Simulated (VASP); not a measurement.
# K3Li (Pm-3m) in VASP: relaxation of cell and atoms with PBEsol

Aim: the relaxation of cell and atoms of K3Li with PBEsol.

All numbers are computed with VASP 6.6.1; they aren't measurements. Logs are shortened: lines on timing, memory, paths and dates and some standing lists are left out, and cuts for length are marked.

### 1 The cell of the first run

The structure is cubic, space group Pm-3m (No. 221). The conventional cell has a = 6.185 Å, b = 6.185 Å, c = 6.185 Å, α = 90.00°, β = 90.00°, γ = 90.00°. Within 5.7 Å of K (site symmetry 4/mmm) lie 8 K at 4.37 Å and 4 Li at 4.37 Å. Within 5.7 Å of Li (site symmetry m-3m) lie 12 K at 4.37 Å.

### 2 Relaxation of cell and atoms, PBEsol

Input file INCAR:

```
PREC = Accurate ; ENCUT = 600
EDIFF = 1E-6 ; ISMEAR = -1
SIGMA = 0.02 ; LREAL = False
LASPH = True ; NELM = 60
ALGO = Normal ; ISIF = 3
LWAVE = False ; LCHARG = False
GGA = PS ; IBRION = 2
NSW = 80 ; EDIFFG = -0.01
```

Input file KPOINTS:

```
Automatic mesh
0
Gamma
  4 4 4
```

Input file POSCAR:

```
K3Li
1.0
    6.1851970000      0.0000000000      0.0000000000
    0.0000000000      6.1851970000      0.0000000000
    0.0000000000      0.0000000000      6.1851970000
K Li
3 1
Direct
    0.0000000000      0.5000000000      0.5000000000
    0.5000000000      0.0000000000      0.5000000000
    0.5000000000      0.5000000000      0.0000000000
    0.0000000000      0.0000000000      0.0000000000
```

Potentials or basis: VASP PAW PBE potentials, release 64 (K_sv, Li_sv).

Command:

```sh
$ cat potpaw_PBE.64/K_sv/POTCAR potpaw_PBE.64/Li_sv/POTCAR > POTCAR
$ mpirun -np 1 vasp_std > vasp.out
```

OUTCAR:

```text
PREC = Accurate
   ENCUT = 600
   EDIFF = 1E-6
   ISMEAR = -1
   LREAL = False
   LASPH = True
   NELM = 60
   ISIF = 3
   GGA = PS
   IBRION = 2
   NSW = 80
   EDIFFG = -0.01

 ion  position               nearest neighbor table
   1  0.000  0.500  0.500-
   2  0.500  0.000  0.500-
   3  0.500  0.500  0.000-
   4  0.000  0.000  0.000-

  LATTYP: Found a simple cubic cell.
 ALAT       =     6.1851970000

  Lattice vectors:

 A1 = (   6.1851970000,   0.0000000000,   0.0000000000)
 A2 = (   0.0000000000,   6.1851970000,   0.0000000000)
 A3 = (   0.0000000000,   0.0000000000,   6.1851970000)

Analysis of symmetry for initial positions (statically):
=====================================================================
 Subroutine PRICEL returns:
 Original cell was already a primitive cell.

 Routine SETGRP: Setting up the symmetry group for a
 simple cubic supercell.

 Subroutine GETGRP returns: Found 48 space group operations
 (whereof 48 operations were pure point group operations)
 out of a pool of 48 trial point group operations.

The static configuration has the point symmetry O_h .

Analysis of symmetry for dynamics (positions and initial velocities):
=====================================================================
 Subroutine PRICEL returns:
 Original cell was already a primitive cell.

 Routine SETGRP: Setting up the symmetry group for a
 simple cubic supercell.

 Subroutine GETGRP returns: Found 48 space group operations
 (whereof 48 operations were pure point group operations)
 out of a pool of 48 trial point group operations.

The dynamic configuration has the point symmetry O_h .

 Subroutine INISYM returns: Found 48 space group operations
 (whereof 48 operations are pure point group operations),
 and found     1 'primitive' translations

----------------------------------------------------------------------------------------

                                     Primitive cell

  volume of cell :     236.6250

  direct lattice vectors                    reciprocal lattice vectors
     6.185197000  0.000000000  0.000000000     0.161676338  0.000000000  0.000000000
     0.000000000  6.185197000  0.000000000     0.000000000  0.161676338  0.000000000
     0.000000000  0.000000000  6.185197000     0.000000000  0.000000000  0.161676338

  length of vectors
     6.185197000  6.185197000  6.185197000     0.161676338  0.161676338  0.161676338

  position of ions in fractional coordinates (direct lattice)
     0.000000000  0.500000000  0.500000000
     0.500000000  0.000000000  0.500000000
     0.500000000  0.500000000  0.000000000
     0.000000000  0.000000000  0.000000000

  ion indices of the primitive-cell ions
   primitive index   ion index
                 1           1
                 2           2
                 3           3
                 4           4

----------------------------------------------------------------------------------------

 KPOINTS: Automatic mesh

Automatic generation of k-mesh.
 Grid dimensions read from file:
 generate k-points for:    4    4    4

 Generating k-lattice:

  Cartesian coordinates                     Fractional coordinates (reciprocal lattice)
     0.040419084  0.000000000  0.000000000     0.250000000  0.000000000  0.000000000
     0.000000000  0.040419084  0.000000000     0.000000000  0.250000000  0.000000000
     0.000000000  0.000000000  0.040419084     0.000000000  0.000000000  0.250000000

  Length of vectors
     0.040419084  0.040419084  0.040419084

  Shift w.r.t. Gamma in fractional coordinates (k-lattice)
     0.000000000  0.000000000  0.000000000

 Subroutine IBZKPT returns following result:
 ===========================================

 Found     10 irreducible k-points:

 Following reciprocal coordinates:
            Coordinates               Weight
  0.000000  0.000000  0.000000      1.000000
  0.250000  0.000000  0.000000      6.000000
  0.500000  0.000000  0.000000      3.000000
  0.250000  0.250000  0.000000     12.000000
  0.500000  0.250000  0.000000     12.000000
  0.500000  0.500000  0.000000      3.000000
  0.250000  0.250000  0.250000      8.000000
  0.500000  0.250000  0.250000     12.000000
  0.500000  0.500000  0.250000      6.000000
  0.500000  0.500000  0.500000      1.000000
   k-points           NKPTS =     10   k-points in BZ     NKDIM =     10   number of bands    NBANDS=     19
   number of dos      NEDOS =    301   number of ions     NIONS =      4
   total plane-waves  NPLWV = 125000
   dimension x,y,z NGX =    50 NGY =   50 NGZ =   50
   dimension x,y,z NGXF=   100 NGYF=  100 NGZF=  100
   ions per type =               3   1
   NGX,Y,Z   is equivalent  to a cutoff of  13.44, 13.44, 13.44 a.u.
   NGXF,Y,Z  is equivalent  to a cutoff of  26.88, 26.88, 26.88 a.u.
 SYSTEM =  unknown system
   PREC   = accura    normal or accurate (medium, high low for compatibility)
   ISTART =      0    job   : 0-new  1-cont  2-samecut
   ICHARG =      2    charge: 1-file 2-atom 10-const
   ISPIN  =      1    spin polarized calculation?
   LNONCOLLINEAR =      F non collinear calculations
   LSORBIT =      F    spin-orbit coupling
   LASPH  =      T    aspherical Exc in radial PAW
   ENCUT  =  600.0 eV  44.10 Ry    6.64 a.u.  12.35 12.35 12.35*2*pi/ulx,y,z
   NELM   =     60;   NELMIN=  2; NELMDL= -5     # of ELM steps
   EDIFF  = 0.1E-05   stopping-criterion for ELM
   LREAL  =      F    real-space projection
   EDIFFG = -.1E-01   stopping-criterion for IOM
   NSW    =     80    number of steps for IOM
   IBRION =      2    ionic relax: 0-MD 1-quasi-New 2-CG
   NFREE  =      1    steps in history (QN), initial steepest desc. (CG)
   ISIF   =      3    stress and relaxation
   ISYM   =      2    0-nonsym 1-usesym 2-fastsym
   POTIM  = 0.5000    time-step for ionic-motion
   TEBEG  =    0.0;   TEEND  =   0.0 temperature during run
   PSTRESS=    0.0 pullay stress
   NELECT =      30.0000    total number of electrons
   NUPDOWN=      -1.0000    fix difference up-down
   EMIN   =  10.00;   EMAX   =-10.00  energy-range for DOS
   EFERMI =   0.00;   METHOD = LEGACY
   ISMEAR =    -1;   SIGMA  =   0.02  broadening in eV -4-tet -1-fermi 0-gaus
   EFERMI_NEDOS =   21; number of points for ismear=-14 and -15
   IALGO  =     38    algorithm
   IMIX   =      4    mixing-type and parameters
     AMIX     =   0.40;   BMIX     =  1.00
     AMIX_MAG =   1.60;   BMIX_MAG =  1.00
  volume/ion in A,a.u.               =      59.16       399.21
  Fermi-wavevector in a.u.,A,eV,Ry     =   0.822423  1.554153  9.202694  0.676379
  Thomas-Fermi vector in A             =   1.933755
   LORBIT       =      0    0 simple, 1 ext, 2 COOP (PROOUT), +10 PAW based schemes
   GGA     = PS    functional components
   LHFCALC =     F    Hartree Fock is set to
   AEXX    =    0.0000 exact exchange contribution
   IVDW    =     0    specifies the selected vdW correction
   LEPSILON=     F    determine dielectric tensor
   LRPA    =     F    only Hartree local field effects (RPA)
 conjugate gradient relaxation of ions
 non-spin polarized calculation
  energy-cutoff  :      600.00
  volume of cell :      236.62
 maximum number of plane-waves:      7945
 NGX is ok and might be reduce to    50
   NGX = 25   NGY = 25   NGZ = 25

--------------------------------------- Ionic step        1  -------------------------------------------

 number of electron      30.0000004 magnetization

 Free energy of the ion-electron system (eV)
  ---------------------------------------------------
  ext. energy  EPLUGINS =         0.00000000
  ---------------------------------------------------
  free energy    TOTEN  =        -4.89605255 eV

  energy without entropy =       -4.89035585  energy(sigma->0) =       -4.89320420

------------------------ aborting loop because EDIFF is reached ----------------------------------------

  FORCE on cell =-STRESS in cart. coord.  units (eV):
  Direction    XX          YY          ZZ          XY          YZ          ZX
  --------------------------------------------------------------------------------------
  -------------------------------------------------------------------------------------
  Total       -0.2651605     -0.2651605     -0.2651605     -0.0000000     -0.0000000      0.0000000
  in kB       -1.7953902     -1.7953902     -1.7953902     -0.0000000     -0.0000000      0.0000000
  external PRESSURE =      -1.7953902 kB  Pullay stress =       0.0000000 kB
[... 23 lines left out ...]
  energy  without entropy=       -4.8903558539  energy(sigma->0) =       -4.89320420

--------------------------------------- Ionic step        2  -------------------------------------------

 number of electron      30.0000003 magnetization

 E-fermi :  -0.0477     XC(G=0):  -5.9430

 val. band max:       -0.0732408067   @ k =   0.2500   0.2500   0.0000
 cond. band min:       0.0024456976   @ k =   0.5000   0.5000   0.2500
 fundamental gap:      0.0756865043
 Fermi energy:        -0.0477242159

 k-point     1 :       0.0000    0.0000    0.0000
  band No.  band energies     occupation
      1     -47.3679      2.00000
      2     -31.9308      2.00000
      3     -31.9199      2.00000
      4     -31.9199      2.00000
      5     -15.5331      2.00000
      6     -15.5331      2.00000
[... 11 lines left out ...]
     18       1.3142      0.00000
     19       1.4217      0.00000
[... 231 lines left out ...]
  energy  without entropy=       -4.8927305534  energy(sigma->0) =       -4.89552361

--------------------------------------- Ionic step        3  -------------------------------------------

 number of electron      30.0000000 magnetization

 Free energy of the ion-electron system (eV)
  ---------------------------------------------------
  ext. energy  EPLUGINS =         0.00000000
  ---------------------------------------------------
  free energy    TOTEN  =        -4.90167749 eV

  energy without entropy =       -4.89640234  energy(sigma->0) =       -4.89903992

 E-fermi :   0.0213     XC(G=0):  -6.0167

 val. band max:       -0.0055191102   @ k =   0.2500   0.2500   0.0000
 cond. band min:       0.0799325194   @ k =   0.5000   0.5000   0.2500
 fundamental gap:      0.0854516296
 Fermi energy:         0.0212621985

 k-point     1 :       0.0000    0.0000    0.0000
  band No.  band energies     occupation
      1     -47.2527      2.00000
      2     -31.8492      2.00000
      3     -31.8368      2.00000
      4     -31.8368      2.00000
      5     -15.4581      2.00000
      6     -15.4581      2.00000
[... 11 lines left out ...]
     18       1.4094      0.00000
     19       1.4917      0.00000
[... 227 lines left out ...]
  FREE ENERGIE OF THE ION-ELECTRON SYSTEM (eV)
  ---------------------------------------------------
  free  energy   TOTEN  =        -4.9016774864 eV

  energy  without entropy=       -4.8964023442  energy(sigma->0) =       -4.89903992

 reached required accuracy - stopping structural energy minimisation
```

Run time: 2.5 min. Hardware: 1 thread of Intel Xeon 8259CL, shared host; peak memory 0.38 GiB.

Results:

```yaml
Free_energy: -4.9017 eV
Relaxed_volume: 56.91 Å³/atom
Relaxed_cell: a = 6.106 Å, b = 6.106 Å, c = 6.106 Å, α = 90.00°, β = 90.00°, γ = 90.00°
Space_group_after_relaxing_to_0.1_Å: Pm-3m (No. 221)
Energy_gained_by_relaxing: 1.4 meV/atom
Ionic_steps: 3
Pressure_after_relaxing: 0.0 GPa
Band_gap_on_the_k_mesh: zero (bands 15 and 16 overlap by 0.98 eV)
```

Step by step:
```csv
step,energy change (eV),largest force (eV/Å),pressure (GPa),volume (Å³)
1,0.0000,0.0000,-0.18,236.62
2,-0.0023,0.0000,-0.14,234.36
3,-0.0056,0.0000,-0.02,227.66
```

Final structure:
```
K Li
1.0
     6.10608    0.00000    0.00000
     0.00000    6.10608    0.00000
     0.00000    0.00000    6.10608
K Li
3 1
Direct
  0.00000 0.50000 0.50000
  0.50000 0.00000 0.50000
  0.50000 0.50000 0.00000
  0.00000 0.00000 0.00000
```

Caveat: the cutoff is under 1.25 times the usual one of these potentials, so pressure, stress and relaxed cells hold a basis-set (Pulay) error; the PAW data sets were made with another functional, which shifts forces and pressure a little.
